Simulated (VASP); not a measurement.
# Al3Ag (Pm-3m) in VASP: notebook

Al3Ag is run at these levels: LDA, PBEsol; tasks: single point.

Program: VASP 6.6.1. These are calculated values, not measurements. Logs are shortened: lines on timing, memory, paths and dates and some standing lists are left out, and cuts for length are marked.

## (1) The cell of the first run

Symmetry: Pm-3m, No. 221, cubic system. The conventional cell has a = 4.082 Å, b = 4.082 Å, c = 4.082 Å, α = 90.00°, β = 90.00°, γ = 90.00°. Within 3.8 Å of Al (site symmetry 4/mmm) lie 8 Al at 2.89 Å and 4 Ag at 2.89 Å. Ag (site symmetry m-3m) has 12 Al at 2.89 Å within 3.8 Å.

## (2) Single point, LDA

INCAR

```
SYSTEM = Al3Ag
ALGO = Normal
EDIFF = 1E-6
ENCUT = 500
GGA_COMPAT = .FALSE.
ISIF = 2
ISMEAR = -1
LASPH = .TRUE.
LCHARG = .TRUE.
LELF = .TRUE.
LREAL = .FALSE.
LVHAR = .TRUE.
LWAVE = .FALSE.
NBANDS = 18
NELM = 120
PREC = Accurate
SIGMA = 0.1
```

KPOINTS

```
k-points
0
G
  6 6 6
  0 0 0
```

POSCAR

```
Al3Ag
1.0
    4.0815100000      0.0000000000      0.0000000000
    0.0000000000      4.0815100000      0.0000000000
    0.0000000000      0.0000000000      4.0815100000
Al Ag
3 1
Direct
    0.0000000000      0.5000000000      0.5000000000
    0.5000000000      0.0000000000      0.5000000000
    0.5000000000      0.5000000000      0.0000000000
    0.0000000000      0.0000000000      0.0000000000
```

Potentials or basis: VASP PAW LDA potentials, release 64 (Al, Ag).

Launch:

```
$ cat potpaw_LDA.64/Al/POTCAR potpaw_LDA.64/Ag/POTCAR > POTCAR
$ mpirun -np 1 vasp_std > vasp.out
```

OUTCAR:

```text
SYSTEM = Al3Ag
   EDIFF = 1E-6
   ENCUT = 500
   ISIF = 2
   ISMEAR = -1
   LASPH = .TRUE.
   LREAL = .FALSE.
   NELM = 120
   PREC = Accurate

 ion  position               nearest neighbor table
   1  0.000  0.500  0.500-   2 2.89   3 2.89   4 2.89   3 2.89   4 2.89   2 2.89   4 2.89   4 2.89
                             2 2.89   3 2.89   3 2.89   2 2.89
   2  0.500  0.000  0.500-   1 2.89   3 2.89   4 2.89   3 2.89   4 2.89   1 2.89   3 2.89   3 2.89
                             1 2.89   4 2.89   4 2.89   1 2.89
   3  0.500  0.500  0.000-   1 2.89   2 2.89   4 2.89   1 2.89   2 2.89   2 2.89   4 2.89   2 2.89
                             1 2.89   4 2.89   1 2.89   4 2.89
   4  0.000  0.000  0.000-   1 2.89   2 2.89   3 2.89   1 2.89   2 2.89   1 2.89   3 2.89   1 2.89
                             2 2.89   3 2.89   2 2.89   3 2.89

  LATTYP: Found a simple cubic cell.
 ALAT       =     4.0815100000

  Lattice vectors:

 A1 = (   4.0815100000,   0.0000000000,   0.0000000000)
 A2 = (   0.0000000000,   4.0815100000,   0.0000000000)
 A3 = (   0.0000000000,   0.0000000000,   4.0815100000)

Analysis of symmetry for initial positions (statically):
=====================================================================
 Subroutine PRICEL returns:
 Original cell was already a primitive cell.

 Routine SETGRP: Setting up the symmetry group for a
 simple cubic supercell.

 Subroutine GETGRP returns: Found 48 space group operations
 (whereof 48 operations were pure point group operations)
 out of a pool of 48 trial point group operations.

The static configuration has the point symmetry O_h .

Analysis of symmetry for dynamics (positions and initial velocities):
=====================================================================
 Subroutine PRICEL returns:
 Original cell was already a primitive cell.

 Routine SETGRP: Setting up the symmetry group for a
 simple cubic supercell.

 Subroutine GETGRP returns: Found 48 space group operations
 (whereof 48 operations were pure point group operations)
 out of a pool of 48 trial point group operations.

The dynamic configuration has the point symmetry O_h .

 Subroutine INISYM returns: Found 48 space group operations
 (whereof 48 operations are pure point group operations),
 and found     1 'primitive' translations

----------------------------------------------------------------------------------------

                                     Primitive cell

  volume of cell :      67.9927
[... 88 lines left out ...]
   EDIFF  = 0.1E-05   stopping-criterion for ELM
   LREAL  =      F    real-space projection
   EDIFFG = 0.1E-04   stopping-criterion for IOM
   NSW    =      0    number of steps for IOM
   IBRION =     -1    ionic relax: 0-MD 1-quasi-New 2-CG
   NFREE  =      0    steps in history (QN), initial steepest desc. (CG)
   ISIF   =      2    stress and relaxation
   ISYM   =      2    0-nonsym 1-usesym 2-fastsym
   POTIM  = 0.5000    time-step for ionic-motion
   TEBEG  =    0.0;   TEEND  =   0.0 temperature during run
   PSTRESS=    0.0 pullay stress
   NELECT =      20.0000    total number of electrons
   NUPDOWN=      -1.0000    fix difference up-down
   EMIN   =  10.00;   EMAX   =-10.00  energy-range for DOS
   EFERMI =   0.00;   METHOD = LEGACY
   ISMEAR =    -1;   SIGMA  =   0.10  broadening in eV -4-tet -1-fermi 0-gaus
   EFERMI_NEDOS =   21; number of points for ismear=-14 and -15
   IALGO  =     38    algorithm
   IMIX   =      4    mixing-type and parameters
     AMIX     =   0.40;   BMIX     =  1.00
     AMIX_MAG =   1.60;   BMIX_MAG =  1.00
  volume/ion in A,a.u.               =      17.00       114.71
  Fermi-wavevector in a.u.,A,eV,Ry     =   1.088756  2.057451 16.128210  1.185390
  Thomas-Fermi vector in A             =   2.224945
   LORBIT       =      0    0 simple, 1 ext, 2 COOP (PROOUT), +10 PAW based schemes
   GGA     = CA    functional components
   LHFCALC =     F    Hartree Fock is set to
   AEXX    =    0.0000 exact exchange contribution
   IVDW    =     0    specifies the selected vdW correction
   LEPSILON=     F    determine dielectric tensor
   LRPA    =     F    only Hartree local field effects (RPA)
 non-spin polarized calculation
  energy-cutoff  :      500.00
  volume of cell :       67.99
 maximum number of plane-waves:      1755
 NGX is ok and might be reduce to    30
   NGX = 15   NGY = 15   NGZ = 15

 number of electron      19.9999999 magnetization

 Free energy of the ion-electron system (eV)
  ---------------------------------------------------
  ext. energy  EPLUGINS =         0.00000000
  ---------------------------------------------------
  free energy    TOTEN  =       -16.19612913 eV

  energy without entropy =      -16.13618588  energy(sigma->0) =      -16.16615750

 E-fermi :   8.1080     XC(G=0): -10.8253

 val. band max:        8.0672334373   @ k =   0.3333   0.1667   0.0000
 cond. band min:       8.1275313932   @ k =   0.1667   0.0000   0.0000
 fundamental gap:      0.0602979559
 Fermi energy:         8.1079695257

 k-point     1 :       0.0000    0.0000    0.0000
  band No.  band energies     occupation
      1      -2.5644      2.00000
      2       1.8627      2.00000
      3       1.8627      2.00000
      4       2.5534      2.00000
      5       2.5534      2.00000
      6       2.5534      2.00000
[... 397 lines left out ...]
      5       2.8304      2.00000
      6       3.4535      2.00000
[... 10 lines left out ...]
     17      18.7882      0.00000
     18      18.7882      0.00000

------------------------ aborting loop because EDIFF is reached ----------------------------------------

  FORCE on cell =-STRESS in cart. coord.  units (eV):
  Direction    XX          YY          ZZ          XY          YZ          ZX
  --------------------------------------------------------------------------------------
  -------------------------------------------------------------------------------------
  Total       -2.2113328     -2.2113328     -2.2113328      0.0000000     -0.0000000      0.0000000
  in kB      -52.1077225    -52.1077225    -52.1077225      0.0000000     -0.0000000      0.0000000
  external PRESSURE =     -52.1077225 kB  Pullay stress =       0.0000000 kB

 VOLUME and BASIS-vectors are now :
 -----------------------------------------------------------------------------
  energy-cutoff  :      500.00
  volume of cell :       67.99
      direct lattice vectors                 reciprocal lattice vectors
     4.081510000  0.000000000  0.000000000     0.245007362  0.000000000  0.000000000
     0.000000000  4.081510000  0.000000000     0.000000000  0.245007362  0.000000000
     0.000000000  0.000000000  4.081510000     0.000000000  0.000000000  0.245007362

 POSITION                                       TOTAL-FORCE (eV/Angst)
 -----------------------------------------------------------------------------------
      0.00000      2.04075      2.04075         0.000000      0.000000      0.000000
      2.04075      0.00000      2.04075         0.000000      0.000000      0.000000
      2.04075      2.04075      0.00000         0.000000      0.000000      0.000000
      0.00000      0.00000      0.00000         0.000000      0.000000      0.000000
 -----------------------------------------------------------------------------------
    total drift:                               -0.000000     -0.000000      0.000000

  FREE ENERGIE OF THE ION-ELECTRON SYSTEM (eV)
  ---------------------------------------------------
  free  energy   TOTEN  =       -16.1961291277 eV

  energy  without entropy=      -16.1361858811  energy(sigma->0) =      -16.16615750
```

Run time: 27 s. Hardware: 1 thread of Intel Xeon 8481C, shared host; peak memory 0.16 GiB.

Results:

```
Free energy            : -16.1961 eV
Pressure               : -5.2 GPa
Band gap on the k mesh : zero (bands 10 and 11 overlap by 4.47 eV)
```

Caveat: the cell stands under tension.

## (3) Single point, PBEsol

INCAR

```
SYSTEM = Al3Ag
PREC     = Accurate       ! precision mode
ENCUT    = 500            ! plane-wave cutoff, eV
EDIFF    = 1E-6           ! SCF threshold, eV
ISMEAR   = -1             ! smearing method
SIGMA    = 0.1            ! smearing width, eV
LREAL    = .FALSE.        ! projectors in reciprocal space
LASPH    = .TRUE.         ! aspherical terms in the spheres
NELM     = 120            ! most SCF steps
ALGO     = Normal         ! electronic algorithm
ISIF     = 2              ! what is computed and relaxed
LWAVE    = .FALSE.        ! write WAVECAR
LCHARG   = .FALSE.        ! write CHGCAR
GGA      = PS             ! functional
NBANDS   = 18             ! bands
GGA_COMPAT= .FALSE.
```

KPOINTS

```
Automatic mesh
0
G
  6 6 6
  0 0 0
```

POSCAR is that of step 2.

Potentials or basis: VASP PAW PBE potentials, release 64 (Al, Ag).

Launch:

```
$ cat potpaw_PBE.64/Al/POTCAR potpaw_PBE.64/Ag/POTCAR > POTCAR
$ mpirun -np 1 vasp_std > vasp.out
```

Wall time 14 s (1 thread of Intel Xeon 8481C, shared host); peak memory 0.18 GiB.

Results (log left out):

```yaml
Free_energy: -15.4507 eV
Pressure: -3.1 GPa
Band_gap_on_the_k_mesh: zero (bands 10 and 11 overlap by 4.50 eV)
```

Levels at points of the mesh, in eV from the Fermi level:
```csv
k point,band 7,band 8,band 9,band 10,band 11,band 12,band 13,band 14
"(0.00, 0.00, 0.00)",-2.42,-2.42,-2.42,-0.32,0.23,0.23,5.18,5.18
"(0.50, 0.00, 0.00)",-5.14,0.15,0.15,0.29,0.29,0.69,0.73,2.55
"(0.50, 0.50, 0.00)",-5.27,-4.39,-4.17,1.00,2.90,2.90,2.99,2.99
"(0.50, 0.50, 0.50)",-3.82,-3.82,-3.82,-2.37,-2.37,-2.37,-2.09,10.75
```

Caveat: the cell stands under tension; the PAW data sets were made with another functional, which shifts forces and pressure a little.

The gap in the log of VASP goes by the Fermi energy; the results here count the filled bands.